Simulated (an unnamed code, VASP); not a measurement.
# Cross-check of AlCr2 between VASP and the unnamed code, part 2 of 2

Wanted: the spread between two codes on one cell, functional and k mesh.  The cell comes out of the VASP series on this material, whose earlier steps may have relaxed, scaled or displaced it; both programs get it as it stands.

VASP 6.6.1 and the unnamed code.

So far: The starting structure; the unnamed code: relaxation of cell and atoms, PBEsol with D3(BJ).

**3. VASP: relaxation of cell and atoms, PBEsol with D3(BJ)**

Level of this step: PBEsol with D3(BJ), spin-polarised from an antiferromagnetic start; plane waves and PAW (Cr_pv, Al) (VASP).

The same cell, functional, mesh and smearing now go to VASP, with its own data sets and cutoff.

Lines of VASP's logs that name or quote its potential files are left out.

Input file INCAR:

```
SYSTEM = AlCr2
PREC = Accurate
ENCUT = 450
EDIFF = 1E-06
NELM = 100
ISMEAR = 1
SIGMA = 0.15
LREAL = .FALSE.
ALGO = Normal
GGA = PS
IVDW = 12
NBANDS = 21
ISPIN = 2
MAGMOM = 3 -3 0
LASPH = .TRUE.
LMAXMIX = 4
LORBIT = 11
LWAVE = .FALSE.
LCHARG = .FALSE.
KPAR = 4
IBRION = 2
NSW = 50
ISIF = 3
EDIFFG = -0.006
```

Input file POSCAR:

```
AlCr2
1.0
   -1.4477325712      1.4477325712      4.2363813119
    1.4477325712     -1.4477325712      4.2363813119
    1.4477325712      1.4477325712     -4.2363813119
Cr Al
2 1
Direct
    0.6841339528      0.6841339528      0.0000000000
    0.3158660472      0.3158660472      0.0000000000
    0.0000000000      0.0000000000      0.0000000000
```

Input file KPOINTS:

```
Automatic mesh
0
Gamma
16 16 16
0 0 0
```

Potentials, in the order of the species: Cr_pv and Al (PBE family, release 64).

Started as:

```console
> mpirun -np 4 vasp_std
```

Numbers of over 12 decimals in the logs are rounded to 6 here.

What it wrote:

```text
[banner, memory and clock lines left out]
running    4 mpi-ranks, on    1 nodes
 distrk:  each k-point on    1 cores,    4 groups
 distr:  one band on    1 cores,    1 groups

 POSCAR found type information on POSCAR CrAl
 POSCAR found :  2 types and       3 ions
|                                                                             |
|               ----> ADVICE to this user running VASP <----                  |
|                                                                             |
|     You enforced a specific xc type in the INCAR file but a different       |
|     [... a line on the potential file left out ...]
|     I HOPE YOU KNOW WHAT YOU ARE DOING!                                     |
|                                                                             |

 LDA part: xc-table for (Slater+PW92), standard interpolation
 POSCAR, INCAR and KPOINTS ok, starting setup
 FFT: planning ... GRIDC
 FFT: planning ... GRID_SOFT
 FFT: planning ... GRID
 WAVECAR not read
 entering main loop
       N       E                     dE             d eps       ncg     rms          rms(c)
DAV:   1     0.250959726924E+03    0.25096E+03   -0.13830E+04 29892   0.127E+03
DAV:   2    -0.181637763803E+02   -0.26912E+03   -0.26101E+03 29641   0.404E+02
DAV:   3    -0.268948993657E+02   -0.87311E+01   -0.85977E+01 33340   0.872E+01
DAV:   4    -0.270348889513E+02   -0.13999E+00   -0.13990E+00 33998   0.104E+01
DAV:   5    -0.270399227600E+02   -0.50338E-02   -0.50327E-02 38380   0.190E+00    0.245E+01
DAV:   6    -0.251258595653E+02    0.19141E+01   -0.22173E+01 31457   0.500E+01    0.914E+00
DAV:   7    -0.249229639176E+02    0.20290E+00   -0.24146E+00 31571   0.162E+01    0.361E+00
DAV:   8    -0.248982448899E+02    0.24719E-01   -0.26182E-01 32937   0.421E+00    0.161E+00
DAV:   9    -0.249010475639E+02   -0.28027E-02   -0.10757E-01 35974   0.256E+00    0.814E-01
DAV:  10    -0.249063470533E+02   -0.52995E-02   -0.49094E-02 36776   0.163E+00    0.453E-01
DAV:  11    -0.249107080187E+02   -0.43610E-02   -0.41057E-02 40069   0.142E+00    0.263E-01
DAV:  12    -0.249122529794E+02   -0.15450E-02   -0.11635E-02 42783   0.786E-01    0.164E-01
DAV:  13    -0.249130879691E+02   -0.83499E-03   -0.99843E-03 39849   0.724E-01    0.117E-01
DAV:  14    -0.249134191409E+02   -0.33117E-03   -0.53826E-03 42622   0.556E-01    0.476E-02
DAV:  15    -0.249134986453E+02   -0.79504E-04   -0.86876E-04 40792   0.211E-01    0.293E-02
DAV:  16    -0.249135225682E+02   -0.23923E-04   -0.44368E-04 40873   0.151E-01    0.110E-02
DAV:  17    -0.249135271422E+02   -0.45740E-05   -0.10957E-04 41607   0.769E-02    0.331E-03
DAV:  18    -0.249135277633E+02   -0.62105E-06   -0.54969E-06 33001   0.236E-02
   1 F= -.26247360E+02 E0= -.26246439E+02  d E =-.262474E+02  mag=     0.0000
[...]
2 F= -.26247338E+02 E0= -.26246421E+02  d E =0.212094E-04  mag=    -0.0000
[...]
3 F= -.26247385E+02 E0= -.26246466E+02  d E =-.258456E-04  mag=     0.0000
[...]
4 F= -.26247384E+02 E0= -.26246465E+02  d E =-.243346E-04  mag=     0.0000
[...]
5 F= -.26247385E+02 E0= -.26246466E+02  d E =-.253783E-04  mag=     0.0000
 curvature:  -0.08 expect dE=-0.648E-06 dE for cont linesearch -0.333E-06
 ZBRENT: bisectioning
 opt :   0.4676  next Energy=   -26.247385 (dE=-0.259E-04)
 bond charge predicted
       N       E                     dE             d eps       ncg     rms          rms(c)
DAV:   1    -0.249120589753E+02   -0.82463E-04   -0.27702E-05 31131   0.681E-02    0.117E-02
DAV:   2    -0.249120575782E+02    0.13972E-05   -0.12837E-05 32878   0.383E-02    0.483E-03
DAV:   3    -0.249120571989E+02    0.37924E-06   -0.14563E-06 24319   0.133E-02
   6 F= -.26247385E+02 E0= -.26246466E+02  d E =-.258013E-04  mag=    -0.0000
 curvature:  -0.11 expect dE=-0.613E-06 dE for cont linesearch -0.208E-06
 trial: gam= 0.00000 g(F)=  0.347E-05 g(S)=  0.193E-05 ort =-0.147E-04 (trialstep = 0.894E+00)
 search vector abs. value=  0.540E-05
 reached required accuracy - stopping structural energy minimisation
```

From OUTCAR (step 3):

```text
ion  position               nearest neighbor table
   1  0.684  0.684  0.000-   2 2.33   2 2.33   2 2.33   2 2.33   3 2.57   3 2.57   3 2.57   3 2.57
                             3 2.68   2 3.12
   2  0.316  0.316  0.000-   1 2.33   1 2.33   1 2.33   1 2.33   3 2.57   3 2.57   3 2.57   3 2.57
                             3 2.68   1 3.12
   3  0.000  0.000  0.000-   1 2.57   1 2.57   1 2.57   2 2.57   1 2.57   2 2.57   2 2.57   2 2.57
                             1 2.68   2 2.68

  LATTYP: Found a body centered tetragonal cell.
 ALAT       =     2.8954651424
 C/A-ratio  =     2.9262181401

 Subroutine GETGRP returns: Found 16 space group operations
 (whereof 16 operations were pure point group operations)

The static configuration has the point symmetry D_4h.

 Found    349 irreducible k-points:

   k-points           NKPTS =    349   k-points in BZ     NKDIM =    349   number of bands    NBANDS=     21

   dimension x,y,z NGX =    36 NGY =   36 NGZ =   36
   dimension x,y,z NGXF=    72 NGYF=   72 NGZF=   72

   ENCUT  =  450.0 eV  33.07 Ry    5.75 a.u.   8.14  8.14  8.14*2*pi/ulx,y,z

   NELECT =      27.0000    total number of electrons

 k-points in reciprocal lattice and weights: Automatic mesh
   0.00000000  0.00000000  0.00000000       0.000
   0.06250000  0.00000000 -0.00000000       0.002
   0.12500000  0.00000000 -0.00000000       0.002
   0.18750000  0.00000000 -0.00000000       0.002
   0.25000000  0.00000000 -0.00000000       0.002
   0.31250000  0.00000000  0.00000000       0.002
   0.37500000  0.00000000 -0.00000000       0.002
   0.43750000  0.00000000 -0.00000000       0.002
   0.50000000  0.00000000 -0.00000000       0.001
[...]
-0.43750000 -0.43750000  0.43750000       0.000
   0.50000000  0.50000000  0.50000000       0.000

 Edisp (eV)   -1.33541

 average (electrostatic) potential at core
       1 -65.4762       2 -65.4762       3 -68.4177

 E-fermi :  10.5854

 spin component 1
 k-point     1 :       0.0000    0.0000    0.0000
  band No.  band energies     occupation
    ...
      9       7.0554      1.00000
     10       8.3212      1.00000
     11       9.8838      1.00000
     12      10.5702      0.58524
     13      10.5702      0.58524
     14      10.7643     -0.03529
     15      10.7643     -0.03529
     16      10.8341     -0.02041
     17      13.1278     -0.00000
     18      13.1609     -0.00000
    ...

 k-point     2 :       0.0625    0.0000   -0.0000
  band No.  band energies     occupation
    ...
      9       7.0933      1.00000
     10       8.3201      1.00000
     11       9.7450      1.00000
     12      10.3284      1.01796
     13      10.5226      0.82219
     14      10.5948      0.44747
     15      10.9332     -0.00250
     16      11.2395     -0.00000
     17      13.1114     -0.00000
     18      13.1310     -0.00000
    ...

 k-point     3 :       0.1250    0.0000   -0.0000
  band No.  band energies     occupation
    ...
      9       7.2129      1.00000
     10       8.2927      1.00000
     11       9.4842      1.00000
     12       9.8982      1.00000
     13      10.3942      1.03509
     14      10.6547      0.15159
     15      11.2686     -0.00000
     16      11.6019     -0.00000
     17      13.0525     -0.00000
     18      13.0575     -0.00000
    ...

 k-point     4 :       0.1875    0.0000   -0.0000
  band No.  band energies     occupation
    ...
      9       7.3952      1.00000
     10       8.1888      1.00000
     11       9.2332      1.00000
     12       9.5704      1.00000
     13      10.1927      1.00067
     14      10.7523     -0.03319
     15      11.6294     -0.00000
     16      11.8651     -0.00000
     17      12.9359     -0.00000
     18      12.9749     -0.00000
    ...

 k-point     5 :       0.2500    0.0000   -0.0000
  band No.  band energies     occupation
    ...
      9       7.4857      1.00000
     10       8.0773      1.00000
     11       9.0342      1.00000
     12       9.3774      1.00000
     13       9.9379      1.00000
     14      10.8826     -0.00850
     15      11.9605     -0.00000
     16      12.0399     -0.00000
     17      12.7626     -0.00000
     18      12.9123     -0.00000
    ...

 k-point     6 :       0.3125    0.0000    0.0000
  band No.  band energies     occupation
    ...
      9       7.2524      1.00000
     10       8.1529      1.00000
     11       8.9041      1.00000
     12       9.2954      1.00000
     13       9.6599      1.00000
     14      11.0378     -0.00009
     15      12.1492     -0.00000
     16      12.2306     -0.00000
     17      12.5547     -0.00000
     18      12.8813     -0.00000
    ...

 Edisp (eV)   -1.33533

  Total       0.00732     0.00732     0.00361     0.00000     0.00000     0.00000
  in kB       0.33045     0.33045     0.16290     0.00000     0.00000     0.00000
  external pressure =        0.27 kB  Pullay stress =        0.00 kB

  energy-cutoff  :      450.00
  volume of cell :       35.48
      direct lattice vectors                 reciprocal lattice vectors
    -1.447209399  1.447209399  4.234720035     0.000000000  0.345492505  0.118071560
     1.447209399 -1.447209399  4.234720035     0.345492505  0.000000000  0.118071560
     1.447209399  1.447209399 -4.234720035     0.345492505  0.345492505  0.000000000

 POSITION                                       TOTAL-FORCE (eV/Angst)
 -----------------------------------------------------------------------------------
      0.00000      0.00000      5.79425        -0.000000     -0.000000     -0.005995
      0.00000      0.00000      2.67519         0.000000      0.000000      0.005995
      0.00000      0.00000      0.00000        -0.000000     -0.000000     -0.000000
 -----------------------------------------------------------------------------------
    total drift:                                0.000000      0.000000     -0.000000

  FREE ENERGIE OF THE ION-ELECTRON SYSTEM (eV)
  ---------------------------------------------------
  free  energy   TOTEN  =       -26.2473853086 eV

  energy  without entropy=      -26.2446284833  energy(sigma->0) =      -26.24646637

 reached required accuracy - stopping structural energy minimisation

 total charge
# of ion       s       p       d       tot
------------------------------------------
    1        0.410   6.395   4.377  11.182
    2        0.410   6.395   4.377  11.182
    3        0.413   0.455   0.000   0.868
--------------------------------------------------
tot          1.232  13.245   8.754  23.231

 magnetization (x)
# of ion       s       p       d       tot
------------------------------------------
    1       -0.000   0.000   0.000   0.000
    2        0.000  -0.000  -0.000  -0.000
    3        0.000   0.000   0.000   0.000
--------------------------------------------------
tot          0.000   0.000   0.000   0.000

[... 1 further part left out ...]
```

The moments of the start collapse, so the state is non-magnetic; other starts or orders were not tried. Dispersion corrections of this kind ignore metallic screening and tend to overbind metals.

**4. Side by side**

Known differences besides the PAW data sets themselves: both relaxations stop at a tolerance, which leaves soft axes loose, and VASP keeps its plane-wave basis; the data sets hold 31 valence electrons in the unnamed code (default PAW (the set named soft_2) files) and 27 in VASP; the cutoff is 420 eV in the unnamed code and 450 eV in VASP; the unnamed code makes its cores anew for this functional, VASP keeps those of its PBE data sets; the unnamed code adds a Pulay correction to the stress that steers its cell, VASP none. Total energies have different zeros and are not compared.

Compared:

```
                                         quantity  unnamed  VASP  difference
                                      volume (Å³)   35.58  35.48     +0.29 %
edge a after relaxation, in the typed setting (Å)   4.707  4.703     +0.09 %
```

The walks stopped with 0.00 GPa left in the unnamed code and 0.03 GPa in VASP; each walk ends within a tolerance, so the volume difference is uncertain by about these residues over the bulk modulus, most in soft cells.

**5. What came out**

```yaml
difference_in_volume_relaxation_of_cell_and_atoms_pbesol_with_d3_bj: 0.29 %
```

The difference in volume is 0.29 % (relaxation of cell and atoms, PBEsol with D3(BJ)), within the 1.2 % picked in this series as the mark of a large difference, as far as the stopping tolerances let one tell. Differences of this kind measure data sets and numerical settings, not the functional's error against experiment.

[Lines on the potential files, build, host, timing and source positions are cut from VASP's logs without a mark.]

[Logs are printed without paths, hosts, clocks, repeated set-up lines and the standing remarks that a program may print on its own settings, such as how far it seeks lower states.]

[Hosts, paths, dates, database ids (printed as entryN), source tags and the programs' standing remarks are cut or masked in the printed files.]
